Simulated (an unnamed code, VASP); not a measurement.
# In40O59F (partly crystallised In2O3) in two plane-wave programs

Aim: how closely do two programs agree when they are given the same cell, functional and k mesh? Of the first pair: The structure shown is the start of the unnamed-code relaxation below; VASP solves that cell, so the two are compared at the walk's first step.

Program: the unnamed code. Level of theory: plane waves, with VASP 6.6.1 beside it; revPBE. Results are calculated unless marked as measured.

## Step 1: The starting structure

The cell holds 100 atoms: 40 In, 59 O and 1 F. Cell: a = 11.178 Å, b = 11.178 Å, c = 11.178 Å, α = 90.0°, β = 90.0°, γ = 90.0°. It derives from In2O3 (partly crystallised In2O3). As first built, before any earlier steps moved the atoms or strained the cell (in the runner's words): 100 atoms (40 Sc, 60 O) placed at random at 3.63 g/cm^3, melted at 5000 K for 10 ps at fixed volume with the Morse and Coulomb pair potential with partial charges (Pedone, Malavasi, Menziani, Cormack and Segre, J. Phys. Chem. B 110, 11780 (2006)). Quenched from 5000 K to 300 K at 20 K/ps and fixed volume, held 10 ps at zero pressure, then minimised at fixed cell. Then Sc was replaced by In and the cell scaled by 1.038 (the potential has no terms for the new elements, so the cell is a start for a DFT relaxation). Nearest the centre at fractional (0.425, 0.007, 0.733): F100 at 0.00 Å, In40 at 2.21 Å, In16 at 2.24 Å, In13 at 2.28 Å, In23 at 2.31 Å, O52 at 2.86 Å, O91 at 2.92 Å, O79 at 2.97 Å.

## Step 2: unnamed code: relaxation, revPBE

The unnamed code runs on its PAW soft_1 files.

The two programs are compared at the cell with which this relaxation starts, whose forces are those of its first step.

Input file input.yaml:

```yaml
crystal:
  lattice:
    - [11.17777, 0.0, 0.0]
    - [0.0, 11.17777, 0.0]
    - [0.0, 0.0, 11.17777]
  atoms:
    - { symbol: In, position: [0.59152, 0.14491, 0.57709] }
    - { symbol: In, position: [0.80766, 0.35451, 0.39065] }
[... 1 atom line left out ...]
    - { symbol: In, position: [0.12647, 0.8578, 0.5752] }
[... 1 atom line left out ...]
    - { symbol: In, position: [0.04667, 0.84827, 0.8699] }
[... 1 atom line left out ...]
    - { symbol: In, position: [0.47637, 0.39894, 0.6504] }
[... 4 atom lines left out ...]
    - { symbol: In, position: [0.34126, 0.88152, 0.87086] }
[... 2 atom lines left out ...]
    - { symbol: In, position: [0.49595, 0.13793, 0.86686] }
    - { symbol: In, position: [0.72956, 0.87718, 0.73105] }
    - { symbol: In, position: [0.29274, 0.62279, 0.48883] }
    - { symbol: In, position: [0.56087, 0.63992, 0.81863] }
[... 1 atom line left out ...]
    - { symbol: In, position: [0.42028, 0.1537, 0.14389] }
    - { symbol: In, position: [0.62534, 0.89116, 0.02179] }
    - { symbol: In, position: [0.26072, 0.12426, 0.68873] }
[... 2 atom lines left out ...]
    - { symbol: In, position: [0.49882, 0.89904, 0.30764] }
[... 2 atom lines left out ...]
    - { symbol: In, position: [0.33152, 0.38457, 0.94066] }
[... 2 atom lines left out ...]
    - { symbol: In, position: [0.2208, 0.60631, 0.75613] }
    - { symbol: In, position: [0.32542, 0.14394, 0.41851] }
    - { symbol: In, position: [0.1789, 0.11389, 0.96848] }
[... 1 atom line left out ...]
    - { symbol: In, position: [0.83474, 0.1069, 0.91915] }
[... 1 atom line left out ...]
    - { symbol: In, position: [0.63577, 0.64572, 0.53023] }
[... 1 atom line left out ...]
    - { symbol: In, position: [0.42245, 0.88316, 0.5789] }
    - { symbol: O, position: [0.21611, 0.73212, 0.90403] }
    - { symbol: O, position: [0.73412, 0.01661, 0.60049] }
[... 4 atom lines left out ...]
    - { symbol: O, position: [0.49222, 0.28011, 0.01234] }
    - { symbol: O, position: [0.33723, 0.02978, 0.26643] }
[... 3 atom lines left out ...]
    - { symbol: F, position: [0.42464, 0.00678, 0.73321] }
[... 3 atom lines left out ...]
    - { symbol: O, position: [0.84472, 0.23057, 0.77046] }
    - { symbol: O, position: [0.40339, 0.80979, 0.16373] }
[... 4 atom lines left out ...]
    - { symbol: O, position: [0.76001, 0.24395, 0.034] }
[... 4 atom lines left out ...]
    - { symbol: O, position: [0.25566, 0.53201, 0.32612] }
    - { symbol: O, position: [0.10596, 0.94537, 0.03699] }
[... 4 atom lines left out ...]
    - { symbol: O, position: [0.82524, 0.01998, 0.32526] }
    - { symbol: O, position: [0.56768, 0.77633, 0.65458] }
[... 2 atom lines left out ...]
    - { symbol: O, position: [0.06184, 0.46833, 0.16027] }
    - { symbol: O, position: [0.73639, 0.72767, 0.83975] }
    - { symbol: O, position: [0.30646, 0.22414, 0.84319] }
    - { symbol: O, position: [0.37089, 0.03347, 0.99162] }
[... 1 atom line left out ...]
    - { symbol: O, position: [0.64826, 0.7859, 0.37473] }
    - { symbol: O, position: [0.57741, 0.02249, 0.16764] }
[... 5 atom lines left out ...]
    - { symbol: O, position: [0.15502, 0.46974, 0.87998] }
[... 1 atom line left out ...]
    - { symbol: O, position: [0.65786, 0.29723, 0.25315] }
[... 2 atom lines left out ...]
    - { symbol: O, position: [0.8122, 0.7367, 0.56996] }
    - { symbol: O, position: [0.64, 0.30691, 0.49827] }
[... 1 atom line left out ...]
    - { symbol: O, position: [0.90352, 0.96784, 0.7961] }
    - { symbol: O, position: [0.09128, 0.2218, 0.67509] }
[... 1 atom line left out ...]
    - { symbol: O, position: [0.64837, 0.49882, 0.92495] }
kpoints:
  mp_grid: { grid: [1, 1, 1] }
hamiltonian:
  xc: revpbe
  pseudopotentials: { kind: paw, paw: { folder: soft_1 } }
scf:
  occupations: { method: gaussian, width: 0.025 }
output:
  forces: true
  eigenvalues: true
relax:
  f_tol: 0.05
  max_steps: 90
```

The run is started by

```
$ dft run input.yaml --threads 4 --pin off --max-ram 8192MiB --backend cpu --events-out ev --progress --plain --runs-dir out
```

Numbers of over 12 decimals in the logs are rounded to 6 here.

Output:

```text
Engine: dft, x86_64-unknown-linux-gnu
Pseudopotentials: kind: paw
Pseudopotential: In, paw, valence charge 13, recommended cutoff 420 eV (normal), soft_1/In.paw
Pseudopotential: O, paw, valence charge 6, recommended cutoff 420 eV (normal), soft_1/O.paw
Pseudopotential: F, paw, valence charge 7, recommended cutoff 420 eV (normal), soft_1/F.paw
Functional definition: revPBE
  parameter kappa = 1.245
  parameter beta = 0.066725
  exchange = pbe_x(kappa = kappa, mu = beta*pi^2/3)
  correlation = pbe_c(beta = beta)
Crystal: 100 atoms, lattice volume = 1396.579 Å³
Basis set: ecut = 420 eV, 27201 PW (Γ), exchange–correlation on 150×150×150 points (8 copies of the dense FFT grid, shifted against one another)
Bands: 541, of which v1, the nominal top of the filled ones, is band 441 counted from 1 (440 counted from 0)
Symmetry: 1 space group operations
Space group: P1 (ITA 1), of the structure as read, at distance tolerance 1.1e-4 Å
k-points: 1
Non-local potential: In, projectors of the file, l = 0: 2, l = 1: 2, l = 2: 2, l = 3: 1
Non-local potential: O, projectors of the file, l = 0: 2, l = 1: 2, l = 2: 1
Non-local potential: F, projectors of the file, l = 0: 2, l = 1: 2, l = 2: 1
PAW form: soft (Blöchl's): semilocal exchange-correlation on the pseudo side does not see the compensation charge
PAW frozen core: In, regenerated for the run's functional, and the local potential with it (the file was generated under x = pbe(κ = 0.804, μ = 0.219515), c = pbe(β = 0.066725))
PAW frozen core: O, regenerated for the run's functional, and the local potential with it (the file was generated under x = pbe(κ = 0.804, μ = 0.219515), c = pbe(β = 0.066725))
PAW frozen core: F, regenerated for the run's functional, and the local potential with it (the file was generated under x = pbe(κ = 0.804, μ = 0.219515), c = pbe(β = 0.066725))
PAW one-centre angular grid: In, 590 points (default); XC on 64 Gauss nodes
PAW one-centre angular grid: O, 110 points (default); XC on 64 Gauss nodes
PAW one-centre angular grid: F, 110 points (default); XC on 64 Gauss nodes
Initial density: superposition of atomic densities (chi_scale 0.1, normalization cell, long waves kept (reshape's long-wave potential 0.26 eV rms))
Initial wavefunctions: pseudopotential atomic-orbital guess
Functional: x = revpbe(κ = 1.245, μ = 0.219515), c = pbe(β = 0.066725)
SCF iter   1: F=—  HF=-258535.809796 eV  |F-HF|=—  |Δ(HF+E_count)|=         —  Δρ=9.09e-2  dr2=1.32e2  ethr=3.10e-3  ⟨swp⟩=6.0  Hψ=2008  notcnv=0  defer=2
preconditioner: auto → LDOS  [insulator: Δε(μ)=1.043 eV  Ē_g=16.256 eV  σ=0.025 eV  W_gap=0.50  n_scr=388 (ndim 8)  ℏωp=29.5 eV  f_vac=0.012  D(μ)=45.14/eV (n_scr^D=340)  ε∞_Penn≈4.3  β→1.0]
SCF iter   2: F=—  HF=-258526.507869 eV  |F-HF|=—  |Δ(HF+E_count)|=    9.30e0  Δρ=6.24e-2  dr2=5.06e1  ethr=3.10e-3  ⟨swp⟩=3.0  Hψ=1100  notcnv=0  defer=94
SCF iter   3: F=—  HF=-258532.405913 eV  |F-HF|=—  |Δ(HF+E_count)|=    5.90e0  Δρ=6.35e-2  dr2=6.87e1  ethr=3.10e-3  ⟨swp⟩=5.0  Hψ=1529  notcnv=0  defer=93
SCF iter   4: F=—  HF=-258515.734616 eV  |F-HF|=—  |Δ(HF+E_count)|=    1.67e1  Δρ=1.46e-2  dr2=2.47e0  ethr=3.10e-3  ⟨swp⟩=4.0  Hψ=1263  notcnv=0  defer=94
SCF iter   5: F=—  HF=-258515.297714 eV  |F-HF|=—  |Δ(HF+E_count)|=   4.37e-1  Δρ=4.43e-3  dr2=2.83e-1  ethr=2.81e-4  ⟨swp⟩=3.0  Hψ=1071  notcnv=0  defer=94
SCF iter   6: F=—  HF=-258515.327937 eV  |F-HF|=—  |Δ(HF+E_count)|=   3.02e-2  Δρ=2.46e-3  dr2=1.32e-1  ethr=3.21e-5  ⟨swp⟩=3.0  Hψ=896  notcnv=0  defer=94
SCF iter   7: F=—  HF=-258515.320687 eV  |F-HF|=—  |Δ(HF+E_count)|=   7.25e-3  Δρ=1.22e-3  dr2=3.53e-2  ethr=1.50e-5  ⟨swp⟩=2.0  Hψ=1070  notcnv=0  defer=94
SCF iter   8: F=—  HF=-258515.316140 eV  |F-HF|=—  |Δ(HF+E_count)|=   4.55e-3  Δρ=6.84e-4  dr2=1.35e-2  ethr=4.00e-6  ⟨swp⟩=2.0  Hψ=890  notcnv=0  defer=94
SCF iter   9: F=—  HF=-258515.314442 eV  |F-HF|=—  |Δ(HF+E_count)|=   1.70e-3  Δρ=3.72e-4  dr2=4.00e-3  ethr=1.54e-6  ⟨swp⟩=2.0  Hψ=892  notcnv=0  defer=94
SCF iter  10: F=—  HF=-258515.314088 eV  |F-HF|=—  |Δ(HF+E_count)|=   3.53e-4  Δρ=2.53e-4  dr2=1.78e-3  ethr=4.54e-7  ⟨swp⟩=2.0  Hψ=888  notcnv=0  defer=94
SCF iter  11: F=—  HF=-258515.313857 eV  |F-HF|=—  |Δ(HF+E_count)|=   2.31e-4  Δρ=1.46e-4  dr2=5.13e-4  ethr=2.02e-7  ⟨swp⟩=2.0  Hψ=627  notcnv=0  defer=94
SCF iter  12: F=—  HF=-258515.313781 eV  |F-HF|=—  |Δ(HF+E_count)|=   7.56e-5  Δρ=6.97e-5  dr2=1.29e-4  ethr=5.83e-8  ⟨swp⟩=2.0  Hψ=720  notcnv=0  defer=94
SCF iter  13: F=-258515.313739 eV  HF=-258515.313771 eV  |F-HF|=3.23e-5  |Δ(HF+E_count)|=   9.86e-6  Δρ=4.09e-5  dr2=3.98e-5  ethr=7.09e-9  ⟨swp⟩=11.0  Hψ=2681  notcnv=0
SCF 1 converged in 13 iterations: F = -258515.313739 eV  dr2 = 3.98e-5
[...]
--- Relaxed structure (11 steps of the walk, 10 accepted, 0 SCFs on fresh bases) ---
  F+E_penalty+E_count = -258516.43918164 eV   max|allowed force component| = 2.591e-2 eV/Å
  atoms:
    - { symbol: In, position: [0.591435, 0.140629, 0.574827] }
    - { symbol: In, position: [0.802930, 0.353039, 0.392107] }
    - { symbol: In, position: [0.213158, 0.889264, 0.214589] }
    - { symbol: In, position: [0.125959, 0.857232, 0.580867] }
    - { symbol: In, position: [0.960762, 0.614987, 0.589775] }
    - { symbol: In, position: [0.056194, 0.853024, 0.871408] }
    - { symbol: In, position: [0.218706, 0.362568, 0.230712] }
    - { symbol: In, position: [0.477674, 0.398255, 0.649046] }
    - { symbol: In, position: [0.530903, 0.404237, 0.360458] }
    - { symbol: In, position: [0.990025, 0.108518, 0.354028] }
    - { symbol: In, position: [0.711823, 0.641623, 0.255437] }
    - { symbol: In, position: [0.815100, 0.873437, 0.440625] }
    - { symbol: In, position: [0.337240, 0.860679, 0.962813] }
    - { symbol: In, position: [0.070171, 0.352404, 0.525141] }
    - { symbol: In, position: [0.812020, 0.622069, 0.979336] }
    - { symbol: In, position: [0.507601, 0.147688, 0.869221] }
    - { symbol: In, position: [0.735690, 0.877076, 0.727178] }
    - { symbol: In, position: [0.285833, 0.617356, 0.488324] }
    - { symbol: In, position: [0.559118, 0.642880, 0.818234] }
    - { symbol: In, position: [0.044212, 0.608044, 0.307820] }
    - { symbol: In, position: [0.421742, 0.154048, 0.142329] }
    - { symbol: In, position: [0.641684, 0.892718, 0.00902542] }
    - { symbol: In, position: [0.256297, 0.129215, 0.685776] }
    - { symbol: In, position: [0.020584, 0.347515, 0.811455] }
[...]
- { symbol: In, position: [0.326186, 0.142188, 0.417593] }
    - { symbol: In, position: [0.187126, 0.115043, 0.960240] }
    - { symbol: In, position: [0.911327, 0.857921, 0.159088] }
    - { symbol: In, position: [0.840006, 0.111049, 0.915570] }
    - { symbol: In, position: [0.919606, 0.351785, 0.086917] }
    - { symbol: In, position: [0.634149, 0.645097, 0.531280] }
    - { symbol: In, position: [0.915645, 0.104435, 0.640523] }
    - { symbol: In, position: [0.419730, 0.873977, 0.568343] }
    - { symbol: O, position: [0.216324, 0.722146, 0.907693] }
    - { symbol: O, position: [0.738385, 0.014518, 0.594170] }
    - { symbol: O, position: [0.914462, 0.228197, 0.491366] }
    - { symbol: O, position: [0.962690, 0.480133, 0.426217] }
    - { symbol: O, position: [0.983878, 0.970657, 0.517571] }
    - { symbol: O, position: [0.896840, 0.452993, 0.919493] }
    - { symbol: O, position: [0.493543, 0.287626, 0.013132] }
    - { symbol: O, position: [0.334924, 0.027719, 0.265842] }
    - { symbol: O, position: [0.459668, 0.522996, 0.501597] }
    - { symbol: O, position: [0.635989, 0.521330, 0.681079] }
    - { symbol: O, position: [0.922320, 0.450533, 0.672476] }
    - { symbol: F, position: [0.455186, 0.025722, 0.710550] }
    - { symbol: O, position: [0.180211, 0.992586, 0.799772] }
    - { symbol: O, position: [0.793812, 0.506292, 0.139972] }
    - { symbol: O, position: [0.820411, 0.992972, 0.063726] }
    - { symbol: O, position: [0.847897, 0.233164, 0.768098] }
    - { symbol: O, position: [0.389465, 0.810967, 0.151550] }
    - { symbol: O, position: [0.496978, 0.018026, 0.458592] }
    - { symbol: O, position: [0.183828, 0.494247, 0.602582] }
    - { symbol: O, position: [0.095880, 0.701629, 0.470287] }
    - { symbol: O, position: [0.974101, 0.731912, 0.00792805] }
    - { symbol: O, position: [0.758557, 0.246215, 0.030940] }
    - { symbol: O, position: [0.659617, 0.022730, 0.868661] }
    - { symbol: O, position: [0.899983, 0.246289, 0.246563] }
    - { symbol: O, position: [0.394644, 0.281213, 0.294160] }
[...]
- { symbol: O, position: [0.889600, 0.731333, 0.302219] }
    - { symbol: O, position: [0.809822, 0.738974, 0.577875] }
    - { symbol: O, position: [0.634113, 0.304819, 0.496686] }
    - { symbol: O, position: [0.251632, 0.244248, 0.086410] }
    - { symbol: O, position: [0.908819, 0.968149, 0.794292] }
    - { symbol: O, position: [0.089451, 0.225543, 0.671565] }
    - { symbol: O, position: [0.501477, 0.789470, 0.922354] }
    - { symbol: O, position: [0.652800, 0.505281, 0.923827] }
```

It took 2.5 min on 4 threads of Intel Xeon 6975P-C (Granite Rapids), shared host; peak memory 2.3 GiB.

The column dr2 measures how far the density is from self-consistency, as an energy; F and HF (Harris–Foulkes) agree once it is small.

## Step 3: VASP: single point, revPBE, start cell, pair 1

The same cell, functional, mesh and smearing now go to VASP, with its own data sets.

Lines of VASP's logs that name or quote its potential files are left out.

Input file INCAR:

```
SYSTEM = In40O59F
PREC = Accurate
ENCUT = 520
EDIFF = 1E-06
NELM = 120
ISMEAR = 0
SIGMA = 0.025
LREAL = Auto
ALGO = Normal
GGA = RE
NBANDS = 512
LORBIT = 11
LWAVE = .FALSE.
LCHARG = .FALSE.
ISIF = 2
LASPH = .TRUE.
GGA_COMPAT = .FALSE.
NCORE = 2
```

Input file POSCAR:

```
In40O59F
1.0
   11.1777700000      0.0000000000      0.0000000000
    0.0000000000     11.1777700000      0.0000000000
    0.0000000000      0.0000000000     11.1777700000
In O F
40 59 1
Direct
    0.5915222804      0.1449126257      0.5770918528
    0.8076566256      0.3545072049      0.3906503712
[... 1 atom line left out ...]
    0.1264742431      0.8578007957      0.5752041776
[... 1 atom line left out ...]
    0.0466729947      0.8482729561      0.8698962315
[... 1 atom line left out ...]
    0.4763740889      0.3989436176      0.6503980669
[... 4 atom lines left out ...]
    0.3412576927      0.8815175120      0.8708624350
[... 2 atom lines left out ...]
    0.4959486552      0.1379344896      0.8668634262
    0.7295641259      0.8771785428      0.7310492164
    0.2927417544      0.6227896978      0.4888273779
    0.5608721597      0.6399219164      0.8186337704
[... 1 atom line left out ...]
    0.4202806105      0.1536979201      0.1438927443
    0.6253394013      0.8911616539      0.0217932557
    0.2607228454      0.1242555537      0.6887330836
[... 2 atom lines left out ...]
    0.4988204266      0.8990433691      0.3076373910
[... 2 atom lines left out ...]
    0.3315240875      0.3845668680      0.9406616883
[... 2 atom lines left out ...]
    0.2208043286      0.6063105611      0.7561257746
    0.3254226916      0.1439374759      0.4185092375
    0.1788997269      0.1138867592      0.9684758230
[... 1 atom line left out ...]
    0.8347371613      0.1068996768      0.9191457688
[... 1 atom line left out ...]
    0.6357708201      0.6457191372      0.5302309853
[... 1 atom line left out ...]
    0.4224456220      0.8831636364      0.5788990112
    0.2161075062      0.7321227758      0.9040264740
    0.7341178070      0.0166133316      0.6004865013
[... 4 atom lines left out ...]
    0.4922180363      0.2801095388      0.0123369867
    0.3372318450      0.0297823269      0.2664306029
[... 3 atom lines left out ...]
    0.1810468457      0.9830672844      0.8070124900
[... 3 atom lines left out ...]
    0.4033899427      0.8097858517      0.1637267541
    0.4969416977      0.0240029988      0.4616573789
[... 4 atom lines left out ...]
    0.6524288834      0.0174274475      0.8782878875
[... 4 atom lines left out ...]
    0.1059603123      0.9453674570      0.0369930675
    0.2910061667      0.7546764695      0.6470789791
[... 4 atom lines left out ...]
    0.5676803155      0.7763265839      0.6545760022
    0.0502425797      0.7341714850      0.7123603366
[... 2 atom lines left out ...]
    0.7363901744      0.7276675043      0.8397471052
    0.3064564757      0.2241413090      0.8431914416
    0.3708879320      0.0334682141      0.9916199743
    0.3870360546      0.7781158496      0.4179456188
[... 1 atom line left out ...]
    0.5774139207      0.0224910693      0.1676362995
    0.5817171046      0.2601323878      0.7431983303
[... 5 atom lines left out ...]
    0.3891116028      0.2336512560      0.5785858897
[... 1 atom line left out ...]
    0.2497009690      0.0022186894      0.5396425226
[... 2 atom lines left out ...]
    0.6400024334      0.3069127384      0.4982657543
    0.2489136921      0.2449325760      0.0912883339
[... 1 atom line left out ...]
    0.0912793876      0.2217973710      0.6750899330
    0.4939894093      0.7868474660      0.9185463648
[... 1 atom line left out ...]
    0.4246374724      0.0067813168      0.7332142279
```

Input file KPOINTS:

```
Automatic mesh
0
Gamma
1 1 1
0 0 0
```

The projector-augmented-wave data sets are In_d, O and F (PBE family, release 64).

The run is started by

```
$ mpirun -np 8 vasp_gam
```

Output:

```text
[banner, memory and clock lines left out]
running    8 mpi-ranks, on    1 nodes
[...]
|                                                                             |
|               ----> ADVICE to this user running VASP <----                  |
|                                                                             |
|     You enforced a specific xc type in the INCAR file but a different       |
|     [... a line on the potential file left out ...]
|     I HOPE YOU KNOW WHAT YOU ARE DOING!                                     |
|                                                                             |

 LDA part: xc-table for (Slater+PW92), standard interpolation
 POSCAR, INCAR and KPOINTS ok, starting setup
[...]
entering main loop
       N       E                     dE             d eps       ncg     rms          rms(c)
DAV:   1     0.217482807939E+05    0.21748E+05   -0.37294E+05  1024   0.277E+03
DAV:   2     0.608484055352E+04   -0.15663E+05   -0.15148E+05  1024   0.873E+02
DAV:   3     0.618470082666E+03   -0.54664E+04   -0.51709E+04  1024   0.390E+02
DAV:   4    -0.542125208361E+03   -0.11606E+04   -0.11202E+04  1416   0.174E+02
[...]
DAV:  21    -0.510387747765E+03    0.14911E-05   -0.23577E-06   744   0.583E-03    0.267E-02
DAV:  22    -0.510387745834E+03    0.19305E-05   -0.49445E-06   976   0.104E-02    0.765E-03
DAV:  23    -0.510387745246E+03    0.58865E-06   -0.13903E-06   632   0.395E-03
   1 F= -.51038775E+03 E0= -.51038069E+03  d E =-.141047E-01
```

Hardware: 8 MPI ranks of AMD EPYC 9R45 (Zen 5), shared host.

Parts of OUTCAR (step 3):

```text
  FREE ENERGIE OF THE ION-ELECTRON SYSTEM (eV)
  ---------------------------------------------------
  free  energy   TOTEN  =      -510.3877452455 eV

  energy  without entropy=     -510.3736405060  energy(sigma->0) =     -510.38069288
```

The run ends at a pressure of 0.38 GPa, with forces up to 2.2 eV/Å.

(Continued in part 2 of 2.)

[Lines on the potential files, build, host, timing and source positions are cut from VASP's logs without a mark.]

[Logs are printed without paths, hosts, clocks, repeated set-up lines and the standing remarks that a program may print on its own settings, such as how far it seeks lower states.]

[Hosts, paths, dates, database ids (printed as entryN), source tags and the programs' standing remarks are cut or masked in the printed files.]

[VASP runs that did not converge can be left out without a line of their own.]
